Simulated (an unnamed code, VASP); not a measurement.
## CdGeAs2: VASP beside the unnamed code

Wanted: the spread between two codes on one cell, functional and k mesh.

Main program and level: unnamed code; plane waves, with VASP 6.6.1 beside it; single point at PBE.

## 1. Set-up

It takes space group I-42d (No. 122, tetragonal). Conventional cell: a = 5.978 Å, b = 5.978 Å, c = 11.329 Å, α = 90.00°, β = 90.00°, γ = 90.00°. Cd has 4 As at 2.65 Å nearest. Nearest to As lie 2 Ge at 2.45 Å and 2 Cd at 2.65 Å. Nearest to Ge lie 4 As at 2.45 Å. Farther neighbours are not listed.

## 2. VASP: single point, PBE

With cell and atoms fixed, the geometry can't cause a difference; cores, projectors, grids and the points listed under the comparison can.

Lines of VASP's logs that name or quote its potential files are left out.

INCAR reads:

```
SYSTEM = CdGeAs2
PREC = Accurate
ENCUT = 410
EDIFF = 1E-06
NELM = 100
ISMEAR = -1
SIGMA = 0.05
LREAL = .FALSE.
ALGO = Normal
GGA = PE
NBANDS = 44
LORBIT = 11
LWAVE = .FALSE.
LCHARG = .FALSE.
KPAR = 4
ISIF = 2
```

POSCAR reads:

```
CdGeAs2
1.0
   -2.9888745628      2.9888745628      5.6642966801
    2.9888745628     -2.9888745628      5.6642966801
    2.9888745628      2.9888745628     -5.6642966801
Cd As Ge
2 4 2
Direct
    0.5000000000      0.5000000000      0.0000000000
    0.2500000000      0.7500000000      0.5000000000
    0.0962175700      0.1250000000      0.4712175700
    0.3750000000      0.9037824300      0.0287824300
    0.6537824300      0.6250000000      0.5287824300
    0.8750000000      0.3462175700      0.9712175700
    0.7500000000      0.2500000000      0.5000000000
    0.0000000000      0.0000000000      0.0000000000
```

KPOINTS reads:

```
Automatic mesh
0
Gamma
6 6 6
0 0 0
```

Potentials, in the order of the species: Cd, As and Ge_d (PBE family, release 64).

Started as:

```
$ mpirun -np 4 vasp_std
```

Numbers of over 12 decimals in the logs are rounded to 6 here.

What it wrote:

```text
[banner, memory and clock lines left out]
running    4 mpi-ranks, on    1 nodes
 distrk:  each k-point on    1 cores,    4 groups
 distr:  one band on    1 cores,    1 groups

 POSCAR found type information on POSCAR CdAsGe
 POSCAR found :  3 types and       8 ions
 LDA part: xc-table for (Slater+PW92), standard interpolation
 POSCAR, INCAR and KPOINTS ok, starting setup
 FFT: planning ... GRIDC
 FFT: planning ... GRID_SOFT
 FFT: planning ... GRID
 WAVECAR not read
 entering main loop
       N       E                     dE             d eps       ncg     rms          rms(c)
DAV:   1     0.635143650277E+03    0.63514E+03   -0.29325E+04  3364   0.232E+03
DAV:   2     0.672928070730E+02   -0.56785E+03   -0.55080E+03  2672   0.728E+02
DAV:   3    -0.254326964678E+02   -0.92726E+02   -0.91478E+02  2992   0.167E+02
DAV:   4    -0.306618972237E+02   -0.52292E+01   -0.52098E+01  3148   0.465E+01
DAV:   5    -0.307706311222E+02   -0.10873E+00   -0.10865E+00  3076   0.680E+00    0.855E+00
DAV:   6    -0.299692148908E+02    0.80142E+00   -0.17380E+00  3036   0.104E+01    0.664E+00
DAV:   7    -0.298920545653E+02    0.77160E-01   -0.80466E-01  3184   0.360E+00    0.255E+00
DAV:   8    -0.298909478867E+02    0.11067E-02   -0.10113E-01  2968   0.253E+00    0.554E-01
DAV:   9    -0.298914923792E+02   -0.54449E-03   -0.15922E-02  3048   0.125E+00    0.135E-01
DAV:  10    -0.298912849670E+02    0.20741E-03   -0.27009E-03  2916   0.443E-01    0.552E-02
DAV:  11    -0.298915026370E+02   -0.21767E-03   -0.94004E-04  3212   0.151E-01    0.378E-02
DAV:  12    -0.298914652155E+02    0.37422E-04   -0.19934E-04  2656   0.111E-01    0.191E-02
DAV:  13    -0.298914747638E+02   -0.95482E-05   -0.19897E-05  2632   0.331E-02    0.113E-02
DAV:  14    -0.298914711061E+02    0.36576E-05   -0.15956E-05  2844   0.342E-02    0.830E-04
DAV:  15    -0.298914712534E+02   -0.14734E-06   -0.25670E-06  2468   0.697E-03
   1 F= -.29891471E+02 E0= -.29890898E+02  d E =-.114743E-02
```

Parts of OUTCAR (step 2):

```text
ion  position               nearest neighbor table
   1  0.500  0.500  0.000-   5 2.65   4 2.65   6 2.65   3 2.65
   2  0.250  0.750  0.500-   4 2.65   3 2.65   5 2.65   6 2.65
   3  0.096  0.125  0.471-   7 2.45   8 2.45   1 2.65   2 2.65
   4  0.375  0.904  0.029-   7 2.45   8 2.45   1 2.65   2 2.65
   5  0.654  0.625  0.529-   8 2.45   7 2.45   2 2.65   1 2.65
   6  0.875  0.346  0.971-   7 2.45   8 2.45   2 2.65   1 2.65
   7  0.750  0.250  0.500-   4 2.45   3 2.45   5 2.45   6 2.45
   8  0.000  0.000  0.000-   5 2.45   4 2.45   3 2.45   6 2.45

  LATTYP: Found a body centered tetragonal cell.
 ALAT       =     5.9777491256
 C/A-ratio  =     1.8951269319

 Subroutine GETGRP returns: Found  8 space group operations
 (whereof  4 operations were pure point group operations)

The static configuration has the point symmetry S_4 .
 The point group associated with its full space group is D_2d.

 Found     30 irreducible k-points:

   k-points           NKPTS =     30   k-points in BZ     NKDIM =     30   number of bands    NBANDS=     44

   dimension x,y,z NGX =    48 NGY =   48 NGZ =   48
   dimension x,y,z NGXF=    96 NGYF=   96 NGZF=   96

   ENCUT  =  410.0 eV  30.13 Ry    5.49 a.u.  11.67 11.67 11.67*2*pi/ulx,y,z

   NELECT =      72.0000    total number of electrons

 k-points in reciprocal lattice and weights: Automatic mesh
   0.00000000  0.00000000  0.00000000       0.005
   0.16666667 -0.00000000  0.00000000       0.037
   0.33333333 -0.00000000  0.00000000       0.037
   0.50000000 -0.00000000  0.00000000       0.019
   0.16666667  0.16666667  0.00000000       0.037
   0.33333333  0.16666667  0.00000000       0.074
   0.50000000  0.16666667  0.00000000       0.074
  -0.33333333  0.16666667 -0.00000000       0.074
  -0.16666667  0.16666667  0.00000000       0.019
[...]
-0.33333333 -0.33333333  0.33333333       0.009
   0.50000000  0.50000000  0.50000000       0.005

 average (electrostatic) potential at core
       1 -38.6375       2 -38.6375       3 -51.4368       4 -51.4368       5 -51.4368
       6 -51.4368       7 -76.5869       8 -76.5869

 E-fermi :   3.0116

 k-point     1 :       0.0000    0.0000    0.0000
  band No.  band energies     occupation
    ...
     33       0.8480      2.00000
     34       2.7437      1.99063
     35       2.8238      1.95437
     36       2.8238      1.95437
     37       3.0361      0.76056
     38       4.3039      0.00000
     39       4.7002      0.00000
     40       5.8508      0.00000
     41       5.8508      0.00000
     42       6.2860      0.00000
    ...

 k-point     2 :       0.1667   -0.0000    0.0000
  band No.  band energies     occupation
    ...
     32       0.8174      2.00000
     33       0.9649      2.00000
     34       1.4203      2.00000
     35       2.5090      1.99991
     36       2.8470      1.92833
     37       3.9831      0.00000
     38       4.7246      0.00000
     39       5.1101      0.00000
     40       5.5774      0.00000
     41       5.9116      0.00000
    ...

 k-point     3 :       0.3333   -0.0000    0.0000
  band No.  band energies     occupation
    ...
     32       0.1879      2.00000
     33       0.8241      2.00000
     34       1.4982      2.00000
     35       1.9413      2.00000
     36       2.5471      1.99982
     37       4.5576      0.00000
     38       4.9000      0.00000
     39       5.6317      0.00000
     40       5.9337      0.00000
     41       6.0592      0.00000
    ...

  Total        2.7436704      2.7436704      2.5949681      0.0000000      0.0000000      0.0000000
  in kB       21.7180665     21.7180665     20.5409838      0.0000000      0.0000000      0.0000000
  external PRESSURE =      21.3257056 kB  Pullay stress =       0.0000000 kB

  energy-cutoff  :      410.00
  volume of cell :      202.41
      direct lattice vectors                 reciprocal lattice vectors
    -2.988874563  2.988874563  5.664296680     0.000000000  0.167287047  0.088272212
     2.988874563 -2.988874563  5.664296680     0.167287047  0.000000000  0.088272212
     2.988874563  2.988874563 -5.664296680     0.167287047  0.167287047  0.000000000

 POSITION                                       TOTAL-FORCE (eV/Angst)
 -----------------------------------------------------------------------------------
      0.00000      0.00000      5.66430         0.000000      0.000000     -0.000000
      2.98887     -0.00000      2.83215        -0.000000      0.000000      0.000000
      1.49444      1.32238     -1.41607         0.000000      0.130655      0.000000
      1.66649     -1.49444      7.08037        -0.130655      0.000000     -0.000000
      1.49444      1.66649      4.24822         0.000000     -0.130655     -0.000000
      1.32238      4.48331      1.41607         0.130655      0.000000      0.000000
     -0.00000      2.98887      2.83215         0.000000      0.000000      0.000000
      0.00000      0.00000      0.00000        -0.000000      0.000000      0.000000
 -----------------------------------------------------------------------------------
    total drift:                               -0.000006     -0.000006     -0.000001

  FREE ENERGIE OF THE ION-ELECTRON SYSTEM (eV)
  ---------------------------------------------------
  free  energy   TOTEN  =       -29.8914712534 eV

  energy  without entropy=      -29.8903238218  energy(sigma->0) =      -29.89089754

 total charge
# of ion       s       p       d       tot
------------------------------------------
    1        0.493   0.349   9.510  10.352
    2        0.493   0.349   9.510  10.352
    3        1.232   1.527   0.031   2.789
    4        1.232   1.527   0.031   2.789
    5        1.232   1.527   0.031   2.789
    6        1.232   1.527   0.031   2.789
    7        1.130   1.153  10.056  12.339
    8        1.130   1.153  10.056  12.339
--------------------------------------------------
tot          8.172   9.111  39.256  56.539

[... 3 further parts left out ...]
```

At this level the cell is under a pressure of 2.1 GPa, so at these settings it is away from equilibrium.

## 3. The unnamed code: single point, PBE

The unnamed code runs on its default PAW (the set named soft_2) files.

The same cell, functional, mesh and smearing now go to the unnamed code, which takes its cutoff from its data sets.

input.yaml reads:

```yaml
crystal:
  lattice:
    - [-2.9888745628, 2.9888745628, 5.6642966801]
    - [2.9888745628, -2.9888745628, 5.6642966801]
    - [2.9888745628, 2.9888745628, -5.6642966801]
  atoms:
    - { symbol: Cd, position: [0.5, 0.5, 0.0] }
    - { symbol: Cd, position: [0.25, 0.75, 0.5] }
    - { symbol: As, position: [0.09621757, 0.125, 0.47121757] }
    - { symbol: As, position: [0.375, 0.90378243, 0.02878243] }
    - { symbol: As, position: [0.65378243, 0.625, 0.52878243] }
    - { symbol: As, position: [0.875, 0.34621757, 0.97121757] }
    - { symbol: Ge, position: [0.75, 0.25, 0.5] }
    - { symbol: Ge, position: [0.0, 0.0, 0.0] }
hamiltonian:
  xc: pbe
  pseudopotentials: { kind: paw }
kpoints:
  mp_grid: { grid: [6, 6, 6] }
scf:
  occupations: { method: fermi_dirac, width: 0.05 }
  n_extra_bands: 6
output:
  forces: true
  stress: true
  eigenvalues: true
```

Started as:

```
$ dft run input.yaml --threads 4 --pin off --max-ram 9216MiB --backend cpu --events-out ev --progress --plain --runs-dir out
```

What it wrote:

```text
scf.n_extra_bands = 6 over 64 filled bands (N_el = 128.0): the run solves 70 bands
Engine: dft, aarch64-unknown-linux-gnu
Pseudopotentials: kind: paw
Pseudopotential: Cd, paw, valence charge 20, recommended cutoff 420 eV (normal), Cd.paw
Pseudopotential: As, paw, valence charge 15, recommended cutoff 420 eV (normal), As.paw
Pseudopotential: Ge, paw, valence charge 14, recommended cutoff 420 eV (normal), Ge.paw
Functional definition: PBE
  parameter kappa = 0.804
  parameter beta = 0.066725
  exchange = pbe_x(kappa = kappa, mu = beta*pi^2/3)
  correlation = pbe_c(beta = beta)
Crystal: 8 atoms, lattice volume = 202.405 Å³
Basis set: ecut = 420 eV, 3943 PW (Γ), exchange–correlation on 96×96×96 points (8 copies of the dense FFT grid, shifted against one another)
Bands: 70, of which v1, the nominal top of the filled ones, is band 64 counted from 1 (63 counted from 0)
Symmetry: 8 space group operations
Space group: I-42d (ITA 122), of the structure as read, at distance tolerance 5.9e-5 Å
k-points: 30 of 216 (time reversal used)
Non-local potential: Cd, projectors of the file, l = 0: 3, l = 1: 2, l = 2: 2, l = 3: 1
Non-local potential: As, projectors of the file, l = 0: 2, l = 1: 2, l = 2: 3, l = 3: 1
Non-local potential: Ge, projectors of the file, l = 0: 2, l = 1: 2, l = 2: 3, l = 3: 1
PAW form: soft (Blöchl's): semilocal exchange-correlation on the pseudo side does not see the compensation charge
PAW one-centre angular grid: Cd, 590 points (default); XC on 64 Gauss nodes
PAW one-centre angular grid: As, 590 points (default); XC on 64 Gauss nodes
PAW one-centre angular grid: Ge, 590 points (default); XC on 64 Gauss nodes
Initial density: superposition of atomic densities (neutral atoms: chi_scale 0, normalization atom), corrected by the library's trained network
Initial wavefunctions: pseudopotential atomic-orbital guess
Functional: x = pbe(κ = 0.804, μ = 0.219515), c = pbe(β = 0.066725)
SCF iter   1: F=—  HF=-44524.141034 eV  |F-HF|=—  |Δ(HF+E_count)|=         —  Δρ=1.27e-3  dr2=5.23e-3  ethr=1.77e-3  ⟨swp⟩=6.0  Hψ=7316  notcnv=0
preconditioner: auto → Resta (q_TF=auto, 2.528 Å⁻¹)  ε∞=5.4  [insulator: Δε(μ)=0.192 eV  Ē_g=8.973 eV  σ=0.050 eV  W_gap=0.60  n_scr=60 (ndim 8)  ℏωp=18.8 eV  f_vac=0.125  D(μ)=0.11/eV (n_scr^D=0)  ε∞_Penn≈5.4]
SCF iter   2: F=—  HF=-44524.142246 eV  |F-HF|=—  |Δ(HF+E_count)|=   1.21e-3  Δρ=6.81e-4  dr2=1.39e-3  ethr=4.08e-6  ⟨swp⟩=2.0  Hψ=3360  notcnv=0
SCF iter   3: F=—  HF=-44524.142179 eV  |F-HF|=—  |Δ(HF+E_count)|=   6.75e-5  Δρ=2.26e-4  dr2=1.47e-4  ethr=1.09e-6  ⟨swp⟩=2.9  Hψ=3861  notcnv=0
SCF iter   4: F=—  HF=-44524.142187 eV  |F-HF|=—  |Δ(HF+E_count)|=   7.90e-6  Δρ=9.85e-5  dr2=2.66e-5  ethr=1.15e-7  ⟨swp⟩=2.0  Hψ=3753  notcnv=0
SCF iter   5: F=—  HF=-44524.142216 eV  |F-HF|=—  |Δ(HF+E_count)|=   2.96e-5  Δρ=3.31e-5  dr2=3.74e-6  ethr=2.08e-8  ⟨swp⟩=2.0  Hψ=3153  notcnv=0
SCF iter   6: F=—  HF=-44524.142219 eV  |F-HF|=—  |Δ(HF+E_count)|=   3.02e-6  Δρ=1.90e-5  dr2=5.28e-7  ethr=2.93e-9  ⟨swp⟩=2.1  Hψ=3606  notcnv=0
SCF iter   7: F=-44524.142220 eV  HF=-44524.142220 eV  |F-HF|=1.17e-7  |Δ(HF+E_count)|=   3.83e-7  Δρ=6.68e-6  dr2=8.20e-8  ethr=7.81e-11  ⟨swp⟩=6.7  Hψ=8227  notcnv=0
SCF 1 converged in 7 iterations: F = -44524.142220 eV  dr2 = 8.20e-8
  greatest PAW one-centre occupation: 1.000 electrons in one spin orbital (limit 2), on the Cd atom at site 1 (counted from 0), in its partial waves of l = 0
SCF converged after 7 iterations
Free energy (F): -44524.142220 eV
Harris-Foulkes:  -44524.142220 eV  (|F-HF|=1.17e-7)
Internal energy: -44524.141076 eV  (E = F + TS)
E sigma→0 (E₀):  -44524.141648 eV
Entropy (-TS):   -0.001144 eV (-0.143 meV/atom)
Fermi energy:    8.560307 eV
--- Per-component energies (eV) ---
  E_band       = -2322.569295
  E_kinetic    = 1643.964218
  E_local      = -20028.540922  (includes V_loc(G=0)·N_el)
  E_nonlocal   = -1779.576709
  E_hartree    = 9753.235983
  E_xc         = -821.266384
  E_vxc        = -889.233784  (∫ρ·V_xc dr)
  E_paw        = -19545.816175  (= ΣΔE_a)
  E_vpaw       = -775.667181  (= ΣTr[D̂ρ^β])
  E_aug_tail   = 0.000643  (compensation charges beyond the density's cutoff)
  E_ewald      = -13746.141730
  E_smearing   = -0.001144  (= −TS)
  E_closure    = 0.000000  (closes the sum)
  Σ components = -44524.142220   (vs F -44524.142220, Δ=0.00e0)
--- Forces (eV/Å), atoms counted from 1 ---
  atom   1  Cd    -0.00000000     0.00000000     0.00000000
  atom   2  Cd    -0.00000000    -0.00000000     0.00000000
  atom   3  As    -0.00000000     0.14255566    -0.00000000
  atom   4  As    -0.14255566     0.00000000    -0.00000000
  atom   5  As     0.00000000    -0.14255566     0.00000000
  atom   6  As     0.14255566    -0.00000000     0.00000000
  atom   7  Ge    -0.00000000    -0.00000000    -0.00000000
  atom   8  Ge    -0.00000000     0.00000000    -0.00000000
  max |Σ_I F_I| component: 3.47e-17 eV/Å
--- Stress (GPa, compression-positive) ---
        2.215623      -0.000000       0.000000
        0.000000       2.215623      -0.000000
        0.000000      -0.000000       2.108530
  P = ⅓ Tr σ = 2.1799 GPa (21.799 kbar)
--- Band table (eV; the first three rows and the last of 30) ---
  k-point 0: bands = [... 60 lower, 6.3992, 8.2931, 8.3706, 8.3706, 8.5850, 9.8604, 10.2570, 11.4088, ... 2 higher]
  k-point 1: bands = [... 60 lower, 6.4917, 6.8751, 7.9822, 8.2660, 9.6793, 10.1449, 11.2430, 11.3170, ... 2 higher]
  k-point 2: bands = [... 60 lower, 6.9439, 6.9490, 7.5465, 8.0367, 9.9560, 10.0550, 10.8663, 11.2787, ... 2 higher]
  k-point 29: bands = [... 60 lower, 6.6695, 6.6695, 7.5308, 7.5308, 9.9246, 9.9246, 10.1636, 10.1636, ... 2 higher]
```

Elapsed: 7.6 s, on 4 threads of Arm Neoverse V2, shared host; peak memory 0.79 GiB.

The column dr2 measures how far the density is from self-consistency, as an energy; F and HF (Harris–Foulkes) agree once it is small.

The run ends at a pressure of 2.18 GPa, with forces up to 0.14 eV/Å.

## 4. Comparison

Known differences besides the potentials themselves: the data sets hold 128 valence electrons in the unnamed code (default PAW (the set named soft_2) files) and 72 in VASP; the cutoff is 420 eV in the unnamed code and 410 eV in VASP; VASP leaves aspherical gradient terms in its spheres out (LASPH is not set), the unnamed code keeps them. Total energies have different zeros and are not compared.

Compared:

```
              quantity  unnamed  VASP  difference
        pressure (GPa)    2.18   2.13       +0.05
gap on the k mesh (eV)   0.189  0.189       0.000
```

Forces (eV/Å; atoms numbered as in POSCAR):

```
atom       unnamed x, y, z          VASP x, y, z
 Cd1   0.000, 0.000, 0.000   0.000, 0.000, 0.000
 Cd2   0.000, 0.000, 0.000   0.000, 0.000, 0.000
 As3   0.000, 0.143, 0.000   0.000, 0.131, 0.000
 As4  -0.143, 0.000, 0.000  -0.131, 0.000, 0.000
 As5  0.000, -0.143, 0.000  0.000, -0.131, 0.000
 As6   0.143, 0.000, 0.000   0.131, 0.000, 0.000
 Ge7   0.000, 0.000, 0.000   0.000, 0.000, 0.000
 Ge8   0.000, 0.000, 0.000   0.000, 0.000, 0.000
```

The forces differ by 4.9 meV/Å r.m.s., which is 9.1 % of the r.m.s. force of 0.05 eV/Å (both taken over all components). A gap on the mesh is an upper bound, since the band edges may lie between its points. The unnamed code's pressure holds a Pulay correction of 0.03 GPa; VASP's holds none.

## 5. Outcome

```
r.m.s. force difference (single point, PBE) : 4.9 meV/Å
```

The r.m.s. force difference is 4.9 meV/Å (single point, PBE), within the 12 meV/Å picked in this series as the mark of a large difference. How closely two codes agree says nothing of how well the functional describes the real material.

[Lines on the potential files, build, host, timing and source positions are cut from VASP's logs without a mark.]

[Logs are printed without paths, hosts, clocks, repeated set-up lines and the standing remarks that a program may print on its own settings, such as how far it seeks lower states.]

[Hosts, paths, dates, database ids (printed as entryN), source tags and the programs' standing remarks are cut or masked in the printed files.]
